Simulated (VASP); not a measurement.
**KAgICl with PW91: from relaxation to properties**

Aim: relax KAgICl, then compute properties on the relaxed cell. The steps: rough relaxation of the start cell, full relaxation (PW91), second relaxation, single point with fields (PW91), bands along the symmetry lines (PW91), total and projected DOS (PW91), bands along the symmetry lines (PW91 + SOC) and elastic constants (PW91). The cell is invented: it takes the structure of a Materials Project entry for KI (space group 221 there), with some of its atoms replaced by other elements, volume scaled by an estimate. It may not be a known or stable phase. Left out of this account: 1 further run (relaxation: it shows nothing beyond the runs told).

Calculated with VASP 6.6.1; PW91; plane waves and PAW (I, Ag, K_sv, Cl), in the first sound run; inputs show where later runs differ.

Most raw output is cut from this account.

## (1) Starting point

Before any relaxation, the start is as follows. Symmetry: P4mm, No. 99, tetragonal system. The conventional cell has a = 3.947 Å, b = 3.947 Å, c = 7.895 Å, α = 90.00°, β = 90.00°, γ = 90.00°. Nearest to I lie 4 Ag at 3.42 Å and 4 K at 3.42 Å. Nearest to Ag lie 4 Cl at 3.42 Å and 4 I at 3.42 Å. K has 4 I at 3.42 Å and 4 Cl at 3.42 Å nearest. Nearest to Cl lie 4 Ag at 3.42 Å and 4 K at 3.42 Å. It derives from KI. it takes the structure of a Materials Project entry for KI (space group 221 there), with some of its atoms replaced by other elements, volume scaled by an estimate. Farther neighbours and most contacts between anions are not listed.

## (2) Rough relaxation of the start cell

The start is only an estimate, so a cheap relaxation brings it near a minimum before any careful run. PW91 is the forerunner of PBE and gives much the same.

Input file INCAR:

```
SYSTEM = KAgICl
PREC = Normal
ENCUT = 400
EDIFF = 1E-05
NELM = 60
ISMEAR = 0
SIGMA = 0.05
LREAL = .FALSE.
ALGO = Fast
GGA = 91
NBANDS = 23
LORBIT = 11
LWAVE = .FALSE.
LCHARG = .FALSE.
KPAR = 2
IBRION = 2
NSW = 40
ISIF = 3
EDIFFG = -0.04
```

Input file POSCAR:

```
KAgICl
1.0
    3.9473510000      0.0000000000      0.0000000000
    0.0000000000      3.9473510000      0.0000000000
    0.0000000000      0.0000000000      7.8947030000
I Ag K Cl
1 1 1 1
Direct
    0.5000000000      0.5000000000      0.2500000000
    0.0000000000      0.0000000000      0.5000000000
    0.0000000000      0.0000000000      0.0000000000
    0.5000000000      0.5000000000      0.7500000000
```

Input file KPOINTS:

```
Automatic mesh
0
Gamma
4 4 2
0 0 0
```

The projector-augmented-wave data sets are I, Ag, K_sv and Cl (PBE family, release 64).

Run with:

```
> mpirun -np 2 vasp_std
```

Wall time 83 s (2 MPI ranks of AMD EPYC 9R14 (Zen 4), shared host); peak memory 0.28 GiB; 2.7 min of CPU time.

The gap is read on the k-mesh alone, so it is an upper bound where the band edges lie off the mesh. This relaxation is a rough one on cheap settings, only to bring the start near its minimum. The PAW data sets were made with PBE, which is usual practice but a small mismatch for other functionals. After so large a change of volume the plane waves of the start cell no longer fit, so the final stress carries a basis-set error. The run keeps the 8 symmetry operations of its start, so it cannot find a distortion of lower symmetry.

Step by step (22 of 25):

```
step  energy less that of the first step (eV)  largest force (eV/Å)  pressure (GPa)  volume (Å³)
   1                                   0.0000                0.9416           -0.85       123.01
   2                                  -0.0779                0.8385           -0.54       120.13
   3                                  -0.1937                0.3821            1.19       111.71
   4                                  -0.2525                0.2364            0.48       115.00
   6                                  -0.2892                0.3841           -0.38       121.05
   7                                  -0.3173                0.3339            0.09       119.92
   8                                  -0.3074                0.1291            2.25       116.50
   9                                  -0.3334                0.2333            0.83       118.53
  10                                  -0.3503                0.2066            0.77       119.65
  11                                  -0.3971                0.2236            0.65       123.03
  12                                  -0.4784                0.2548            0.56       130.00
  14                                  -0.3696                0.2554           -2.24       177.32
  15                                  -0.6282                0.1726           -0.03       149.62
  16                                  -0.6351                0.1577           -0.38       154.01
  17                                  -0.6607                0.1022           -0.18       156.46
  18                                  -0.6769                0.0495           -0.09       160.00
  19                                  -0.6772                0.0560           -0.10       160.97
  20                                  -0.6801                0.0360            0.29       159.07
  22                                  -0.6836                0.0415            0.19       160.92
  23                                  -0.6911                0.0337            0.08       165.28
  24                                  -0.6936                0.0480           -0.16       174.10
  25                                  -0.6950                0.0375           -0.06       170.84
```

```
     cell as run  before  after   change
           a (Å)   3.947  4.226   +7.0 %
           b (Å)   3.947  4.226   +7.0 %
           c (Å)   7.895  9.568  +21.2 %
volume (Å³/atom)   30.75  42.71  +38.9 %
```

The atoms that moved most (Å, as changes of fractional coordinates times the final cell):

| atom | dx | dy | dz | length |
| --- | --- | --- | --- | --- |
| Cl4 | 0.000 | 0.000 | 1.247 | 1.247 |
| Ag2 | 0.000 | 0.000 | -1.193 | 1.193 |
| K3 | 0.000 | 0.000 | -1.178 | 1.178 |
| I1 | 0.000 | 0.000 | 1.124 | 1.124 |

Final coordinates:

```cif
data_structure
_symmetry_space_group_name_H-M 'P 1'
_symmetry_Int_Tables_number 1
_cell_length_a 4.2256
_cell_length_b 4.2256
_cell_length_c 9.5678
_cell_angle_alpha 90.000
_cell_angle_beta 90.000
_cell_angle_gamma 90.000
_cell_volume 170.84
loop_
_atom_site_label
_atom_site_type_symbol
_atom_site_fract_x
_atom_site_fract_y
_atom_site_fract_z
_atom_site_occupancy
I1 I 0.50000 0.50000 0.36747 1
Ag2 Ag 0.00000 0.00000 0.37533 1
K3 K 0.00000 0.00000 0.87683 1
Cl4 Cl 0.50000 0.50000 0.88038 1
```

A gap read on the k-mesh alone can miss the band edges.

Numbers from this step:

- electrons: 34
- bands: 23
- irreducible k points: 12
- symmetry operations: 8
- free energy (TOTEN): -10.89 eV
- Fermi energy: 0.2154 eV
- pressure: -0.06488 GPa
- metallic: no
- valence top at k: 0.5, 0, 0
- conduction bottom at k: 0.5, 0.5, 0
- least direct gap at k: 0.5, 0.5, 0
- SCF cycles over all ionic steps: 276
- gap on the k-mesh: 0.2756 eV
- least direct gap on the k-mesh: 1.478 eV

It ends with a largest force of 0.037 eV/Å and a pressure of -0.06 GPa.

## (3) Full relaxation (PW91)

Properties are meant for the cell that this level of theory prefers, so cell and atoms are relaxed first (ISIF = 3) until forces and stress are small; EDIFFG sets the threshold.

Input file INCAR:

```
SYSTEM = KAgICl
PREC = Accurate
ENCUT = 400
EDIFF = 1E-06
NELM = 100
ISMEAR = 0
SIGMA = 0.05
LREAL = .FALSE.
ALGO = Normal
GGA = 91
NBANDS = 23
LORBIT = 11
LWAVE = .FALSE.
LCHARG = .FALSE.
KPAR = 2
IBRION = 2
NSW = 60
ISIF = 3
EDIFFG = -0.01
```

Input file POSCAR:

```
KAgICl
1.0
    4.2256128324      0.0000000000      0.0000000000
    0.0000000000      4.2256128324      0.0000000000
    0.0000000000      0.0000000000      9.5678284405
I Ag K Cl
1 1 1 1
Direct
    0.5000000000      0.5000000000      0.3674651232
    0.0000000000      0.0000000000      0.3753273971
    0.0000000000      0.0000000000      0.8768293003
    0.5000000000      0.5000000000      0.8803781793
```

Input file KPOINTS:

```
Automatic mesh
0
Gamma
5 5 3
0 0 0
```

Run with:

```
> mpirun -np 2 vasp_std
```

Elapsed: 1.7 min, on 2 MPI ranks; peak memory 0.43 GiB; 3.4 min of CPU time.

Relaxation path:

| step | energy less that of the first step (eV) | largest force (eV/Å) | pressure (GPa) | volume (Å³) |
| --- | --- | --- | --- | --- |
| 1 | 0.0000 | 0.0413 | -0.05 | 170.84 |
| 2 | -0.0010 | 0.0385 | 0.05 | 170.53 |
| 3 | -0.0012 | 0.0355 | 0.17 | 170.18 |
| 4 | -0.0019 | 0.0332 | 0.18 | 170.68 |
| 5 | -0.0036 | 0.0265 | 0.18 | 172.19 |
| 6 | -0.0060 | 0.0130 | 0.19 | 175.20 |
| 7 | -0.0068 | 0.0170 | 0.21 | 181.20 |
| 8 | -0.0079 | 0.0228 | -0.07 | 184.65 |
| 9 | -0.0081 | 0.0209 | 0.01 | 183.63 |
| 10 | -0.0081 | 0.0207 | 0.01 | 183.57 |
| 11 | -0.0081 | 0.0206 | 0.02 | 183.50 |
| 12 | -0.0082 | 0.0192 | 0.02 | 183.35 |
| 13 | -0.0084 | 0.0148 | 0.01 | 182.89 |
| 14 | -0.0085 | 0.0062 | -0.02 | 181.96 |
| 15 | -0.0085 | 0.0027 | 0.02 | 181.25 |

```
conventional cell, symmetrised  before   after  change
                         a (Å)   4.226   4.216  -0.2 %
                         b (Å)   4.226   4.216  -0.2 %
                         c (Å)   9.568  10.198  +6.6 %
              volume (Å³/atom)   42.71   45.31  +6.1 %
```

The atoms that moved most (Å, as changes of fractional coordinates times the final cell):

| atom | dx | dy | dz | length |
| --- | --- | --- | --- | --- |
| I1 | 0.000 | 0.000 | 0.048 | 0.048 |
| Ag2 | 0.000 | 0.000 | -0.034 | 0.034 |
| Cl4 | 0.000 | 0.000 | -0.025 | 0.025 |
| K3 | 0.000 | 0.000 | 0.010 | 0.010 |

The relaxed structure:

```
I Ag K Cl
1.0
     4.21588    0.00000    0.00000
     0.00000    4.21588    0.00000
     0.00000    0.00000   10.19782
I Ag K Cl
1 1 1 1
Direct
  0.50000 0.50000 0.37221
  0.00000 0.00000 0.37203
  0.00000 0.00000 0.87781
  0.50000 0.50000 0.87796
```

Numbers from this step:

```
free energy (TOTEN)             : -10.97 eV
Fermi energy                    : -0.1467 eV
pressure                        : 0.02296 GPa
valence top at k                : 0.4, 0, 0
conduction bottom at k          : 0, 0, 0
least direct gap at k           : 0, 0, 0
SCF cycles over all ionic steps : 124
gap on the k-mesh               : 0.7995 eV
least direct gap on the k-mesh  : 1.841 eV
```

It ends with a largest force of 0.003 eV/Å and a pressure of 0.02 GPa.

## (4) Second relaxation

The basis stayed that of the start cell while the cell moved. A rerun from the cell reached resets it; the error of the finite cutoff stays.

INCAR is that of step 3.

Input file POSCAR:

```
KAgICl
1.0
    4.2158835854      0.0000000000      0.0000000000
    0.0000000000      4.2158835854      0.0000000000
    0.0000000000      0.0000000000     10.1978185885
I Ag K Cl
1 1 1 1
Direct
    0.5000000000      0.5000000000      0.3722057903
    0.0000000000      0.0000000000      0.3720325199
    0.0000000000      0.0000000000      0.8778055220
    0.5000000000      0.5000000000      0.8779561677
```

KPOINTS is that of step 3.

Run with:

```
> mpirun -np 2 vasp_std
```

It took 53 s on 2 MPI ranks; peak memory 0.45 GiB; 1.7 min of CPU time.

The steps of the relaxation:

```
step  energy less that of the first step (eV)  largest force (eV/Å)  pressure (GPa)  volume (Å³)
   1                                   0.0000                0.0025            0.05       181.25
   2                                  -0.0001                0.0024            0.02       181.64
   3                                  -0.0001                0.0023           -0.01       181.95
   4                                  -0.0002                0.0022           -0.01       182.16
   5                                  -0.0004                0.0019            0.00       182.81
   6                                  -0.0007                0.0014            0.00       184.11
```

```csv
"conventional cell, symmetrised",before,after,change
a (Å),4.216,4.219,+0.1 %
b (Å),4.216,4.219,+0.1 %
c (Å),10.198,10.341,+1.4 %
volume (Å³/atom),45.31,46.03,+1.6 %
```

Final coordinates:

```cif
data_structure
_symmetry_space_group_name_H-M 'P 1'
_symmetry_Int_Tables_number 1
_cell_length_a 4.2194
_cell_length_b 4.2194
_cell_length_c 10.3413
_cell_angle_alpha 90.000
_cell_angle_beta 90.000
_cell_angle_gamma 90.000
_cell_volume 184.11
loop_
_atom_site_label
_atom_site_type_symbol
_atom_site_fract_x
_atom_site_fract_y
_atom_site_fract_z
_atom_site_occupancy
I1 I 0.50000 0.50000 0.37227 1
Ag2 Ag 0.00000 0.00000 0.37223 1
K3 K 0.00000 0.00000 0.87766 1
Cl4 Cl 0.50000 0.50000 0.87784 1
```

Numbers from this step:

| Property | Result |
| --- | --- |
| free energy (TOTEN) | -10.98 eV |
| Fermi energy | -0.2414 eV |
| pressure | 0.002349 GPa |
| SCF cycles over all ionic steps | 55 |
| gap on the k-mesh | 0.8052 eV |
| least direct gap on the k-mesh | 1.832 eV |

It ends with a largest force of 0.001 eV/Å and a pressure of 0.00 GPa.

## (5) Single point with fields (PW91)

A single point on the relaxed cell gives a clean self-consistent state, with density, ELF and potential written out.

Edit INCAR of step 4 so:

```diff
@@ -13,7 +13,5 @@
 LWAVE = .FALSE.
-LCHARG = .FALSE.
-KPAR = 2
-IBRION = 2
-NSW = 60
-ISIF = 3
-EDIFFG = -0.01
+LCHARG = .TRUE.
+ISIF = 2
+LELF = .TRUE.
+LVHAR = .TRUE.
```

Input file POSCAR:

```
KAgICl
1.0
    4.2193860243      0.0000000000      0.0000000000
    0.0000000000      4.2193860243      0.0000000000
    0.0000000000      0.0000000000     10.3413312026
I Ag K Cl
1 1 1 1
Direct
    0.5000000000      0.5000000000      0.3722725367
    0.0000000000      0.0000000000      0.3722284875
    0.0000000000      0.0000000000      0.8776613245
    0.5000000000      0.5000000000      0.8778376512
```

KPOINTS is that of step 4.

Run with:

```
> mpirun -np 2 vasp_std
```

It took 17 s on 2 MPI ranks; peak memory 0.32 GiB.

This step gave:

| Property | Result |
| --- | --- |
| electronic steps | 17 |
| bands | 24 |
| Fermi energy | -0.27 eV |
| pressure | 0.005715 GPa |
| least direct gap on the k-mesh | 1.836 eV |

Valence electrons inside each PAW sphere by angular momentum. Sphere charges, by row:

```
atom  s (e)  p (e)  d (e)  tot (e)
  I1  1.511  2.751  0.019     4.28
 Ag2  0.253  0.131  9.323    9.707
  K3  1.958  5.575  0.029    7.562
 Cl4  1.591  3.569      0     5.16
```

ELF in the ac plane at fractional y = 0.000, with atoms of Ag and K within 0.2 Å of it. It is the smooth field of the valence electrons, not physical close to the nuclei.

Values, 24 rows by 14 columns, each cell a mean:
```
0.78 0.74 0.56 0.24 0.03 0.01 0.01 0.01 0.01 0.01 0.08 0.35 0.65 0.76
0.76 0.81 0.80 0.55 0.13 0.02 0.01 0.01 0.01 0.03 0.26 0.69 0.82 0.79
0.41 0.65 0.82 0.69 0.21 0.02 0.01 0.01 0.01 0.04 0.39 0.78 0.78 0.56
0.61 0.74 0.82 0.63 0.17 0.02 0.01 0.01 0.01 0.04 0.33 0.75 0.81 0.70
0.82 0.81 0.70 0.37 0.07 0.01 0.01 0.01 0.01 0.02 0.15 0.52 0.76 0.82
0.57 0.50 0.29 0.09 0.01 0.01 0.01 0.01 0.01 0.01 0.03 0.14 0.38 0.53
0.10 0.07 0.03 0.01 0.00 0.00 0.00 0.00 0.00 0.00 0.00 0.01 0.04 0.08
0.00 0.00 0.00 0.00 0.00 0.00 0.00 0.00 0.00 0.00 0.00 0.00 0.00 0.00
0.00 0.00 0.00 0.00 0.00 0.00 0.00 0.00 0.00 0.00 0.00 0.00 0.00 0.00
0.02 0.02 0.01 0.01 0.01 0.00 0.00 0.00 0.00 0.00 0.01 0.01 0.02 0.02
0.07 0.07 0.05 0.03 0.02 0.01 0.01 0.01 0.01 0.01 0.02 0.04 0.06 0.07
0.16 0.15 0.11 0.08 0.05 0.03 0.02 0.02 0.02 0.03 0.06 0.09 0.13 0.15
0.27 0.26 0.21 0.14 0.09 0.05 0.04 0.03 0.04 0.06 0.11 0.16 0.23 0.26
0.10 0.16 0.24 0.20 0.13 0.08 0.06 0.05 0.06 0.09 0.15 0.23 0.21 0.13
0.00 0.02 0.14 0.22 0.15 0.09 0.07 0.06 0.07 0.11 0.18 0.23 0.08 0.01
0.01 0.04 0.17 0.22 0.14 0.09 0.06 0.06 0.07 0.11 0.17 0.23 0.11 0.02
0.19 0.22 0.25 0.19 0.11 0.07 0.05 0.05 0.06 0.09 0.14 0.22 0.25 0.21
0.24 0.22 0.18 0.12 0.07 0.05 0.03 0.03 0.04 0.05 0.09 0.14 0.20 0.23
0.13 0.12 0.09 0.06 0.04 0.02 0.02 0.02 0.02 0.03 0.04 0.07 0.10 0.12
0.05 0.05 0.03 0.02 0.01 0.01 0.01 0.01 0.01 0.01 0.02 0.03 0.04 0.05
0.01 0.01 0.01 0.00 0.00 0.00 0.00 0.00 0.00 0.00 0.00 0.00 0.01 0.01
0.00 0.00 0.00 0.00 0.00 0.00 0.00 0.00 0.00 0.00 0.00 0.00 0.00 0.00
0.03 0.02 0.01 0.00 0.00 0.00 0.00 0.00 0.00 0.00 0.00 0.00 0.01 0.02
0.35 0.28 0.13 0.03 0.01 0.00 0.01 0.01 0.00 0.00 0.01 0.05 0.19 0.31
```
Columns run along a (4.2 Å), rows up along c (10.3 Å). Atoms in or near the plane, at fractional coordinates: Ag at (0.00, 0.37), K at (0.00, 0.88).

Valence density in the ac plane at fractional y = 0.000, with atoms of Ag and K within 0.2 Å of it. It is the smooth field of the valence electrons, not physical close to the nuclei.

Values in e/Å³, 24 rows by 14 columns, each cell a mean:
```
0.7 0.5 0.2 0.1 0.0 0.0 0.0 0.0 0.0 0.0 0.0 0.1 0.3 0.6
2.9 2.2 1.0 0.3 0.1 0.0 0.0 0.0 0.0 0.0 0.1 0.5 1.5 2.5
4.4 3.7 1.9 0.6 0.1 0.0 0.0 0.0 0.0 0.1 0.2 0.9 2.7 4.1
3.8 3.0 1.5 0.4 0.1 0.0 0.0 0.0 0.0 0.0 0.2 0.7 2.1 3.4
1.4 1.0 0.5 0.2 0.0 0.0 0.0 0.0 0.0 0.0 0.1 0.2 0.7 1.2
0.2 0.1 0.1 0.0 0.0 0.0 0.0 0.0 0.0 0.0 0.0 0.0 0.1 0.2
0.0 0.0 0.0 0.0 0.0 0.0 0.0 0.0 0.0 0.0 0.0 0.0 0.0 0.0
0.0 0.0 0.0 0.0 0.0 0.0 0.0 0.0 0.0 0.0 0.0 0.0 0.0 0.0
0.0 0.0 0.0 0.0 0.0 0.0 0.0 0.0 0.0 0.0 0.0 0.0 0.0 0.0
0.0 0.0 0.0 0.0 0.0 0.0 0.0 0.0 0.0 0.0 0.0 0.0 0.0 0.0
0.0 0.0 0.0 0.0 0.0 0.0 0.0 0.0 0.0 0.0 0.0 0.0 0.0 0.0
0.1 0.1 0.1 0.0 0.0 0.0 0.0 0.0 0.0 0.0 0.0 0.0 0.1 0.1
0.6 0.5 0.2 0.1 0.1 0.0 0.0 0.0 0.0 0.0 0.1 0.1 0.3 0.5
3.2 2.3 1.0 0.3 0.1 0.1 0.0 0.0 0.1 0.1 0.2 0.5 1.5 2.7
6.8 4.9 2.1 0.6 0.2 0.1 0.1 0.1 0.1 0.1 0.3 1.0 3.2 5.7
5.8 4.2 1.8 0.6 0.2 0.1 0.1 0.1 0.1 0.1 0.3 0.9 2.7 4.9
2.0 1.5 0.7 0.2 0.1 0.1 0.0 0.0 0.0 0.1 0.1 0.3 1.0 1.7
0.3 0.2 0.1 0.1 0.0 0.0 0.0 0.0 0.0 0.0 0.1 0.1 0.2 0.3
0.0 0.0 0.0 0.0 0.0 0.0 0.0 0.0 0.0 0.0 0.0 0.0 0.0 0.0
0.0 0.0 0.0 0.0 0.0 0.0 0.0 0.0 0.0 0.0 0.0 0.0 0.0 0.0
0.0 0.0 0.0 0.0 0.0 0.0 0.0 0.0 0.0 0.0 0.0 0.0 0.0 0.0
0.0 0.0 0.0 0.0 0.0 0.0 0.0 0.0 0.0 0.0 0.0 0.0 0.0 0.0
0.0 0.0 0.0 0.0 0.0 0.0 0.0 0.0 0.0 0.0 0.0 0.0 0.0 0.0
0.1 0.1 0.0 0.0 0.0 0.0 0.0 0.0 0.0 0.0 0.0 0.0 0.0 0.1
```
Columns run along a (4.2 Å), rows up along c (10.3 Å). Atoms in or near the plane, at fractional coordinates: Ag at (0.00, 0.37), K at (0.00, 0.88).

Electrostatic potential energy in the ac plane at fractional y = 0.000, with atoms of Ag and K within 0.2 Å of it. With pseudopotentials it is smooth inside the atoms' cores, unlike the true potential.

Values in eV, 24 rows by 14 columns, each cell a mean:
```
 -6  -5  -2   1   3   4   5   5   4   4   2   0  -3  -5
-14 -12  -8  -3   1   3   4   5   4   3   0  -5  -9 -13
-19 -16 -11  -5   0   3   4   5   4   2  -1  -7 -13 -18
-17 -14  -9  -4   1   3   4   5   4   3  -1  -6 -11 -15
 -9  -8  -4   0   2   4   4   5   4   3   1  -2  -6  -8
 -1  -1   1   2   3   4   5   5   5   4   3   2   0  -1
  2   3   3   4   4   5   5   5   5   4   4   3   3   2
  4   4   4   4   4   5   5   5   5   5   4   4   4   4
  4   4   4   4   5   5   5   5   5   5   5   4   4   4
  4   4   4   4   5   5   5   5   5   5   5   4   4   4
  4   4   4   4   4   5   5   5   5   5   4   4   4   4
  2   2   3   3   4   4   5   5   5   4   4   3   2   2
-11  -8  -2   1   3   4   4   4   4   4   2   1  -4  -9
-41 -37 -21  -4   1   3   4   4   4   3   0  -9 -29 -39
-44 -44 -38 -13   0   3   4   4   3   2  -3 -22 -42 -44
-44 -44 -35 -11   0   3   4   4   3   2  -2 -19 -41 -44
-34 -28 -13  -2   2   3   4   4   4   3   1  -5 -20 -31
 -4  -2   1   2   3   4   4   4   4   4   3   2   0  -3
  3   3   3   4   4   4   5   5   5   4   4   4   3   3
  4   4   4   4   4   5   5   5   5   5   4   4   4   4
  4   4   4   4   5   5   5   5   5   5   5   4   4   4
  4   4   4   4   4   5   5   5   5   5   4   4   4   4
  3   3   3   4   4   5   5   5   5   4   4   4   3   3
  1   1   2   3   4   4   5   5   5   4   3   3   2   1
```
Columns run along a (4.2 Å; values clipped at the 3rd and 97th percentile), rows up along c (10.3 Å). Atoms in or near the plane, at fractional coordinates: Ag at (0.00, 0.37), K at (0.00, 0.88).

In this run the pressure is 0.01 GPa, small enough to go on.

(Continued in part 2 of 2.)

[Lines on the potential files, build, host, timing and source positions are cut from VASP's logs without a mark.]

[Logs are printed without paths, hosts, clocks, repeated set-up lines and the standing remarks that a program may print on its own settings, such as how far it seeks lower states.]

[Hosts, paths, dates, database ids (printed as entryN), source tags and the programs' standing remarks are cut or masked in the printed files.]

[A measured line is paired with the nearest computed mode of its activity, which favours agreement.]

[In band tables of VASP the shares of atoms and orbitals are scaled to a sum of 1 inside the atoms' spheres.]
